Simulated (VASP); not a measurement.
# BaEuO2 (R-3m) in VASP: further runs

BaEuO2 is run at these levels: LDA+U; tasks: single point.

All numbers are computed with VASP 6.6.1; they aren't measurements. Logs are shortened: lines on timing, memory, paths and dates and some standing lists are left out, and cuts for length are marked.

## (1) The cell of the first run

The structure is trigonal, space group R-3m (No. 166). The conventional cell has a = 3.752 Å, b = 3.752 Å, c = 18.775 Å, α = 90.00°, β = 90.00°, γ = 120.00°. Ba (site symmetry -3m) has 6 O at 2.79 Å and 6 Ba at 3.75 Å and 6 Eu at 3.81 Å within 3.9 Å. Eu (site symmetry -3m) has 6 O at 2.56 Å within 3.4 Å. O (site symmetry 3m) has 3 Eu at 2.56 Å and 3 Ba at 2.79 Å and 3 O at 3.49 Å within 3.5 Å.

## (2) Single point, LDA+U, collinear spin, ferromagnetic start

Input file INCAR:

```
PREC = Accurate
ENCUT = 520
EDIFF = 1E-6
ISMEAR = 0
SIGMA = 0.05
LREAL = False
LASPH = True
NELM = 150
ALGO = Normal
ISIF = 2
LWAVE = False
LCHARG = True
ISPIN = 2
MAGMOM = 0 7 0 0
LORBIT = 11
LMAXMIX = 6
LDAU = True
LDAUTYPE = 2
LDAUL = -1 3 -1
LDAUU = 0 4 0
LDAUJ = 0 0 0
LDAUPRINT = 1
GGA = CA
LELF = True
LVHAR = True
NBANDS = 32
```

Input file KPOINTS:

```
regular mesh
0
Gamma
  6 6 6
```

Input file POSCAR:

```
BaEuO2
1.0
    1.8762458300      1.0832510400      6.2584957900
   -1.8762458300      1.0832510400      6.2584957900
    0.0000000000     -2.1665020700      6.2584957900
Ba Eu O
1 1 2
Direct
    0.0000000000      0.0000000000      0.0000000000
    0.5000000000      0.5000000000      0.5000000000
    0.2396640000      0.2396640000      0.2396640000
    0.7603360000      0.7603360000      0.7603360000
```

Potentials or basis: VASP PAW PBE potentials, release 64 (Ba_sv, Eu, O).

Run with:

```sh
> cat potpaw_PBE.64/Ba_sv/POTCAR potpaw_PBE.64/Eu/POTCAR potpaw_PBE.64/O/POTCAR > POTCAR
> mpirun -np 1 vasp_std > vasp.out
```

OUTCAR:

```text
PREC = Accurate
   ENCUT = 520
   EDIFF = 1E-6
   ISMEAR = 0
   LREAL = False
   LASPH = True
   NELM = 150
   ISIF = 2
   ISPIN = 2
   LORBIT = 11
   GGA = CA

 ion  position               nearest neighbor table
   1  0.000  0.000  0.000-   4 2.79   4 2.79   3 2.79   3 2.79   4 2.79   3 2.79   2 3.81   2 3.81
                             2 3.81   2 3.81   2 3.81   2 3.81
   2  0.500  0.500  0.500-   3 2.56   3 2.56   4 2.56   4 2.56   3 2.56   4 2.56   1 3.81   1 3.81
                             1 3.81   1 3.81   1 3.81   1 3.81
   3  0.240  0.240  0.240-   2 2.56   2 2.56   2 2.56   1 2.79   1 2.79   1 2.79
   4  0.760  0.760  0.760-   2 2.56   2 2.56   2 2.56   1 2.79   1 2.79   1 2.79

  LATTYP: Found a trigonal (rhomboedric) cell.
 ALAT       =     6.6228770775
 COS(alpha) =     0.8394848283

  Lattice vectors:

 A1 = (   1.8762458300,   1.0832510400,   6.2584957900)
 A2 = (  -1.8762458300,   1.0832510400,   6.2584957900)
 A3 = (   0.0000000000,  -2.1665020700,   6.2584957900)

Analysis of symmetry for initial positions (statically):
=====================================================================
 Subroutine PRICEL returns:
 Original cell was already a primitive cell.

 Routine SETGRP: Setting up the symmetry group for a
 trigonal (rhombohedral) supercell.

 Subroutine GETGRP returns: Found 12 space group operations
 (whereof 12 operations were pure point group operations)
 out of a pool of 12 trial point group operations.

The static configuration has the point symmetry D_3d.

Analysis of symmetry for dynamics (positions and initial velocities):
=====================================================================
 Subroutine PRICEL returns:
 Original cell was already a primitive cell.

 Routine SETGRP: Setting up the symmetry group for a
 trigonal (rhombohedral) supercell.

 Subroutine GETGRP returns: Found 12 space group operations
 (whereof 12 operations were pure point group operations)
 out of a pool of 12 trial point group operations.

The dynamic configuration has the point symmetry D_3d.

Analysis of structural, dynamic, and magnetic symmetry:
=====================================================================
 Subroutine PRICEL returns:
 Original cell was already a primitive cell.

 Routine SETGRP: Setting up the symmetry group for a
 trigonal (rhombohedral) supercell.

 Subroutine GETGRP returns: Found 12 space group operations
 (whereof 12 operations were pure point group operations)
 out of a pool of 12 trial point group operations.

The overall configuration has the point symmetry D_3d.

 Subroutine INISYM returns: Found 12 space group operations
 (whereof 12 operations are pure point group operations),
 and found     1 'primitive' translations

----------------------------------------------------------------------------------------

                                     Primitive cell

  volume of cell :      76.3203

  direct lattice vectors                    reciprocal lattice vectors
     1.876245830  1.083251040  6.258495790     0.266489600  0.153857842  0.053260934
    -1.876245830  1.083251040  6.258495790    -0.266489600  0.153857842  0.053260934
     0.000000000 -2.166502070  6.258495790     0.000000000 -0.307715684  0.053260935

  length of vectors
     6.622877078  6.622877078  6.622877077     0.312291001  0.312291001  0.312291001

  position of ions in fractional coordinates (direct lattice)
     0.000000000  0.000000000  0.000000000
     0.500000000  0.500000000  0.500000000
     0.239664000  0.239664000  0.239664000
     0.760336000  0.760336000  0.760336000

  ion indices of the primitive-cell ions
   primitive index   ion index
                 1           1
                 2           2
[... 86 lines left out ...]
   NUPDOWN=      -1.0000    fix difference up-down
   EMIN   =  10.00;   EMAX   =-10.00  energy-range for DOS
   EFERMI =   0.00;   METHOD = LEGACY
   ISMEAR =     0;   SIGMA  =   0.05  broadening in eV -4-tet -1-fermi 0-gaus
   EFERMI_NEDOS =   21; number of points for ismear=-14 and -15
   IALGO  =     38    algorithm
   IMIX   =      4    mixing-type and parameters
     AMIX     =   0.40;   BMIX     =  1.00
     AMIX_MAG =   1.60;   BMIX_MAG =  1.00
  volume/ion in A,a.u.               =      19.08       128.76
  Fermi-wavevector in a.u.,A,eV,Ry     =   1.308829  2.473329 23.307245  1.713034
  Thomas-Fermi vector in A             =   2.439470
   LORBIT       =     11    0 simple, 1 ext, 2 COOP (PROOUT), +10 PAW based schemes
 LDA+U is selected, type is set to LDAUTYPE =  2
   angular momentum for each species LDAUL =    -1    3   -1
   U (eV)           for each species LDAUU =   0.0  4.0  0.0
   J (eV)           for each species LDAUJ =   0.0  0.0  0.0
   GGA     = CA    functional components
   LHFCALC =     F    Hartree Fock is set to
   AEXX    =    0.0000 exact exchange contribution
   IVDW    =     0    specifies the selected vdW correction
   LEPSILON=     F    determine dielectric tensor
   LRPA    =     F    only Hartree local field effects (RPA)
 spin polarized calculation
 Gauss-broadening in eV      SIGMA  =   0.05
  energy-cutoff  :      520.00
  volume of cell :       76.32
 maximum number of plane-waves:      2068
 NGX is ok and might be reduce to    50
   NGX = 25   NGY = 25   NGZ = 25

atom =   2  type =  2  l = 3

 onsite density matrix

spin component  1

  0.9169 -0.0000  0.0000  0.0603 -0.0000  0.0000  0.0000
 -0.0000  0.9719  0.0000 -0.0000  0.0017  0.0000 -0.0000
  0.0000  0.0000  0.9759  0.0000  0.0000  0.0017 -0.0000
  0.0603 -0.0000  0.0000  0.8860 -0.0000  0.0000 -0.0000
 -0.0000  0.0017  0.0000 -0.0000  0.9759 -0.0000  0.0000
  0.0000  0.0000  0.0017  0.0000 -0.0000  0.9719 -0.0000
  0.0000 -0.0000 -0.0000 -0.0000  0.0000 -0.0000  0.9747

spin component  2

  0.0037 -0.0000  0.0000 -0.0031 -0.0000  0.0000  0.0000
 -0.0000  0.0048 -0.0000 -0.0000  0.0012  0.0000 -0.0000
  0.0000 -0.0000  0.0021  0.0000 -0.0000  0.0012 -0.0000
 -0.0031 -0.0000  0.0000  0.0027  0.0000  0.0000  0.0000
 -0.0000  0.0012 -0.0000  0.0000  0.0021 -0.0000  0.0000
  0.0000  0.0000  0.0012  0.0000 -0.0000  0.0048  0.0000
  0.0000 -0.0000 -0.0000  0.0000  0.0000  0.0000  0.0019

 occupancies and eigenvectors

  o =  0.0001  v =  0.0000  0.0000  0.0000  0.0000  0.0000  0.0000  0.0000  0.6472  0.0000  0.0000  0.7623 -0.0000 -0.0000  0.0000      0.0000  0.0000  0.0000  0.0000  0.0000  0.0000  0.0000  0.0000  0.0000  0.0000  0.0000  0.0000  0.0000  0.0000
  o =  0.0016  v =  0.0000  0.0000  0.0000  0.0000  0.0000  0.0000  0.0000  0.0000 -0.3467  0.0000  0.0000  0.9380 -0.0000 -0.0000      0.0000  0.0000  0.0000  0.0000  0.0000  0.0000  0.0000  0.0000  0.0000  0.0000  0.0000  0.0000  0.0000  0.0000
  o =  0.0016  v =  0.0000  0.0000  0.0000  0.0000  0.0000  0.0000  0.0000 -0.0000  0.0000  0.9380  0.0000 -0.0000 -0.3467  0.0000      0.0000  0.0000  0.0000  0.0000  0.0000  0.0000  0.0000  0.0000  0.0000  0.0000  0.0000  0.0000  0.0000  0.0000
  o =  0.0019  v =  0.0000  0.0000  0.0000  0.0000  0.0000  0.0000  0.0000 -0.0000  0.0000  0.0000  0.0000 -0.0000 -0.0000 -1.0000      0.0000  0.0000  0.0000  0.0000  0.0000  0.0000  0.0000  0.0000  0.0000  0.0000  0.0000  0.0000  0.0000  0.0000
  o =  0.0053  v =  0.0000  0.0000  0.0000  0.0000  0.0000  0.0000  0.0000 -0.0000  0.0000 -0.3467  0.0000  0.0000 -0.9380 -0.0000      0.0000  0.0000  0.0000  0.0000  0.0000  0.0000  0.0000  0.0000  0.0000  0.0000  0.0000  0.0000  0.0000  0.0000
  o =  0.0053  v =  0.0000  0.0000  0.0000  0.0000  0.0000  0.0000  0.0000 -0.0000 -0.9380 -0.0000  0.0000 -0.3467 -0.0000  0.0000      0.0000  0.0000  0.0000  0.0000  0.0000  0.0000  0.0000  0.0000  0.0000  0.0000  0.0000  0.0000  0.0000  0.0000
  o =  0.0063  v =  0.0000  0.0000  0.0000  0.0000  0.0000  0.0000  0.0000 -0.7623  0.0000  0.0000  0.6472  0.0000  0.0000 -0.0000      0.0000  0.0000  0.0000  0.0000  0.0000  0.0000  0.0000  0.0000  0.0000  0.0000  0.0000  0.0000  0.0000  0.0000
  o =  0.8392  v = -0.6129  0.0000  0.0000  0.7901 -0.0000 -0.0000  0.0000  0.0000  0.0000  0.0000  0.0000  0.0000  0.0000  0.0000      0.0000  0.0000  0.0000  0.0000  0.0000  0.0000  0.0000  0.0000  0.0000  0.0000  0.0000  0.0000  0.0000  0.0000
  o =  0.9637  v =  0.7901  0.0000 -0.0000  0.6129 -0.0000 -0.0000  0.0000  0.0000  0.0000  0.0000  0.0000  0.0000  0.0000  0.0000      0.0000  0.0000  0.0000  0.0000  0.0000  0.0000  0.0000  0.0000  0.0000  0.0000  0.0000  0.0000  0.0000  0.0000
  o =  0.9713  v = -0.0000 -0.9398  0.0000 -0.0000  0.3418 -0.0000 -0.0000  0.0000  0.0000  0.0000  0.0000  0.0000  0.0000  0.0000      0.0000  0.0000  0.0000  0.0000  0.0000  0.0000  0.0000  0.0000  0.0000  0.0000  0.0000  0.0000  0.0000  0.0000
  o =  0.9713  v = -0.0000  0.0000  0.3418 -0.0000 -0.0000 -0.9398  0.0000  0.0000  0.0000  0.0000  0.0000  0.0000  0.0000  0.0000      0.0000  0.0000  0.0000  0.0000  0.0000  0.0000  0.0000  0.0000  0.0000  0.0000  0.0000  0.0000  0.0000  0.0000
  o =  0.9747  v = -0.0000  0.0000 -0.0000 -0.0000  0.0000 -0.0000 -1.0000  0.0000  0.0000  0.0000  0.0000  0.0000  0.0000  0.0000      0.0000  0.0000  0.0000  0.0000  0.0000  0.0000  0.0000  0.0000  0.0000  0.0000  0.0000  0.0000  0.0000  0.0000
  o =  0.9765  v =  0.0000 -0.3418  0.0000  0.0000 -0.9398  0.0000 -0.0000  0.0000  0.0000  0.0000  0.0000  0.0000  0.0000  0.0000      0.0000  0.0000  0.0000  0.0000  0.0000  0.0000  0.0000  0.0000  0.0000  0.0000  0.0000  0.0000  0.0000  0.0000
  o =  0.9765  v = -0.0000 -0.0000 -0.9398 -0.0000 -0.0000 -0.3418 -0.0000  0.0000  0.0000  0.0000  0.0000  0.0000  0.0000  0.0000      0.0000  0.0000  0.0000  0.0000  0.0000  0.0000  0.0000  0.0000  0.0000  0.0000  0.0000  0.0000  0.0000  0.0000

 number of electron      38.9999998 magnetization       6.9163387

 Free energy of the ion-electron system (eV)
  ---------------------------------------------------
  ext. energy  EPLUGINS =         0.00000000
  ---------------------------------------------------
  free energy    TOTEN  =       -35.39721315 eV

  energy without entropy =      -35.39391997  energy(sigma->0) =      -35.39556656

 E-fermi :   3.6831     XC(G=0): -10.6585

 val. band max:        3.6811639283   @ k =  -0.3333  -0.3333   0.1667
 cond. band min:       3.6847077159   @ k =   0.3333   0.1667   0.1667
 fundamental gap:      0.0035437875
 Fermi energy:         3.6830912635

 spin component 1

 k-point     1 :       0.0000    0.0000    0.0000
  band No.  band energies     occupation
      1     -36.3140      1.00000
      2     -24.3540      1.00000
      3     -16.1202      1.00000
      4     -15.0550      1.00000
      5     -15.0550      1.00000
      6     -13.5862      1.00000
[... 1625 lines left out ...]
     30      11.3421      0.00000
     31      11.4046      0.00000

 [... further k-points ...]

 [bands above 31 left out]

------------------------ aborting loop because EDIFF is reached ----------------------------------------

  FORCE on cell =-STRESS in cart. coord.  units (eV):
  Direction    XX          YY          ZZ          XY          YZ          ZX
  --------------------------------------------------------------------------------------
  -------------------------------------------------------------------------------------
  Total       -3.0289837     -3.0289837     -3.2299613      0.0000000     -0.0000000      0.0000000
  in kB      -63.5868702    -63.5868704    -67.8059547      0.0000000     -0.0000000      0.0000000
  external PRESSURE =     -64.9932318 kB  Pullay stress =       0.0000000 kB

 VOLUME and BASIS-vectors are now :
 -----------------------------------------------------------------------------
  energy-cutoff  :      520.00
  volume of cell :       76.32
      direct lattice vectors                 reciprocal lattice vectors
     1.876245830  1.083251040  6.258495790     0.266489600  0.153857842  0.053260934
    -1.876245830  1.083251040  6.258495790    -0.266489600  0.153857842  0.053260934
     0.000000000 -2.166502070  6.258495790     0.000000000 -0.307715684  0.053260935

 POSITION                                       TOTAL-FORCE (eV/Angst)
 -----------------------------------------------------------------------------------
      0.00000      0.00000      0.00000         0.000000     -0.000000      0.000000
      0.00000      0.00000      9.38774         0.000000     -0.000000      0.000000
      0.00000      0.00000      4.49981         0.000000      0.000000      0.112606
      0.00000      0.00000     14.27568         0.000000     -0.000000     -0.112606
 -----------------------------------------------------------------------------------
    total drift:                                0.000000      0.000000     -0.000000

  FREE ENERGIE OF THE ION-ELECTRON SYSTEM (eV)
  ---------------------------------------------------
  free  energy   TOTEN  =       -35.3972131489 eV

  energy  without entropy=      -35.3939199708  energy(sigma->0) =      -35.39556656

 total charge

# of ion       s       p       d       f       tot
--------------------------------------------------
    1        2.010   5.580   0.391   0.000   7.981
    2        2.025   5.726   0.325   6.687  14.763
    3        1.543   3.361   0.000   0.000   4.904
    4        1.543   3.361   0.000   0.000   4.904
--------------------------------------------------
tot          7.122  18.028   0.716   6.687  32.553

 magnetization (x)

# of ion       s       p       d       f       tot
--------------------------------------------------
    1        0.001   0.001   0.045   0.000   0.047
    2       -0.009  -0.087   0.054   6.645   6.603
    3       -0.002  -0.043   0.000   0.000  -0.046
    4       -0.002  -0.043   0.000   0.000  -0.046
--------------------------------------------------
tot         -0.013  -0.173   0.100   6.645   6.559
```

Run time: 8.2 min. Hardware: 1 thread of AMD EPYC 7R13 (Zen 3), shared host; peak memory 0.37 GiB.

What came out:

```yaml
Free_energy: -35.3972 eV
Pressure: -6.5 GPa
Largest_force: 0.113 eV/Å
Net_moment: 6.92 μB per cell
Site_moments: Ba +0.05; Eu +6.60; O -0.05 μB
Valence_electrons_inside_the_program's_atomic_spheres: Ba 7.98; Eu 14.76; O 4.90
```

Forces on the atoms (eV/Å):
```
Ba   0.000  0.000  0.000
Eu   0.000  0.000  0.000
O    0.000  0.000  0.113
O    0.000  0.000 -0.113
```

Eigenvalues of the final occupation matrices:
| site | spin | trace | eigenvalues |
| --- | --- | --- | --- |
| site 2 f | 1 | 6.67 | 0.84 0.96 0.97 0.97 0.97 0.98 0.98 |
| site 2 f | 2 | 0.02 | 0.00 0.00 0.00 0.00 0.01 0.01 0.01 |

Caveat: the cell stands under tension; the PAW data sets were made with another functional, which shifts forces and pressure a little; spin-orbit coupling is left out, which moves the levels of the heavy elements; a cell with one magnetic atom can't hold antiferromagnetic order, which such compounds often take.

## (3) Single point, LDA+U, collinear spin, ferromagnetic start

Input file INCAR:

```
ALGO     = Normal         # electronic algorithm
EDIFF    = 1E-7           # SCF threshold, eV
ENCUT    = 520            # plane-wave cutoff, eV
GGA      = CA             # functional
ISIF     = 2              # what is computed and relaxed
ISMEAR   = 0              # smearing method
ISPIN    = 2              # spin polarisation
LASPH    = T              # aspherical terms in the spheres
LCHARG   = F              # write CHGCAR
LDAU     = T              # DFT+U
LDAUJ    = 0 0 0        
LDAUL    = -1 3 -1        # shell
LDAUPRINT= 1            
LDAUTYPE = 2            
LDAUU    = 0 4 0          # U, eV
LMAXMIX  = 6              # l up to which the mixer works
LORBIT   = 11             # projections on sites
LREAL    = F              # projectors in reciprocal space
LWAVE    = F              # write WAVECAR
MAGMOM   = 0.03 6.67 -0.04 -0.04 # initial moments
NBANDS   = 32             # bands
NELM     = 150            # most SCF steps
PREC     = Accurate       # precision mode
SIGMA    = 0.05           # smearing width, eV
```

Input file KPOINTS:

```
k-points
0
Gamma
  6 6 6
```

POSCAR is that of step 2.

Potentials or basis: VASP PAW PBE potentials, release 64 (Ba_sv, Eu, O).

Run with:

```sh
> cat potpaw_PBE.64/Ba_sv/POTCAR potpaw_PBE.64/Eu/POTCAR potpaw_PBE.64/O/POTCAR > POTCAR
> mpirun -np 1 vasp_std > vasp.out
```

Wall time 8.2 min (1 thread of AMD EPYC 7R13 (Zen 3), shared host); peak memory 0.37 GiB.

The run converged. Its results:

```
Free energy                                           : -35.3972 eV
Pressure                                              : -6.5 GPa
Largest force                                         : 0.114 eV/Å
Net moment                                            : 6.92 μB per cell
Site moments                                          : Ba +0.05; Eu +6.60; O -0.05 μB
Valence electrons inside the program's atomic spheres : Ba 7.98; Eu 14.76; O 4.90
```

Forces on the atoms (eV/Å):
```
Ba   0.000  0.000  0.000
Eu   0.000  0.000  0.000
O    0.000  0.000  0.114
O    0.000  0.000 -0.114
```

Stress tensor (GPa, compression positive):
```
-6.38  0.00  0.00
 0.00 -6.38  0.00
 0.00  0.00 -6.80
```

Levels at points of the mesh, in eV from the Fermi level:
Spin up:
```
           k point  band 20  band 21  band 22  band 23  band 24  band 25  band 26  band 27
(0.00, 0.00, 0.00)    -0.60    -0.37    -0.37     0.08     0.70     1.76     2.43     2.43
(0.50, 0.00, 0.00)    -0.67    -0.60    -0.52    -0.28     0.88     1.84     4.11     4.23
(0.50, 0.50, 0.00)    -0.67    -0.59    -0.59    -0.47    -0.08     2.92     3.70     5.04
(0.50, 0.50, 0.50)    -0.60    -0.44    -0.44    -0.03     1.49     2.68     3.28     3.30
```
Spin down:
```tsv
k point	band 14	band 15	band 16	band 17	band 18	band 19
(0.00, 0.00, 0.00)	-2.73	-2.73	-2.70	0.94	1.93	2.73
(0.50, 0.00, 0.00)	-3.31	-3.22	-3.03	0.64	2.41	4.29
(0.50, 0.50, 0.00)	-2.69	-2.66	-2.62	-0.34	3.22	3.96
(0.50, 0.50, 0.50)	-3.54	-3.18	-3.18	1.36	3.22	3.28
```

Eigenvalues of the final occupation matrices:
```tsv
site	spin	trace	eigenvalues
site 2 f	1	6.67	0.84 0.96 0.97 0.97 0.97 0.98 0.98
site 2 f	2	0.02	0.00 0.00 0.00 0.00 0.01 0.01 0.01
```

Caveat: the cell stands under tension; the PAW data sets were made with another functional, which shifts forces and pressure a little; spin-orbit coupling is left out, which moves the levels of the heavy elements; a cell with one magnetic atom can't hold antiferromagnetic order, which such compounds often take. The state reached can hang on the start; a lower one may exist.
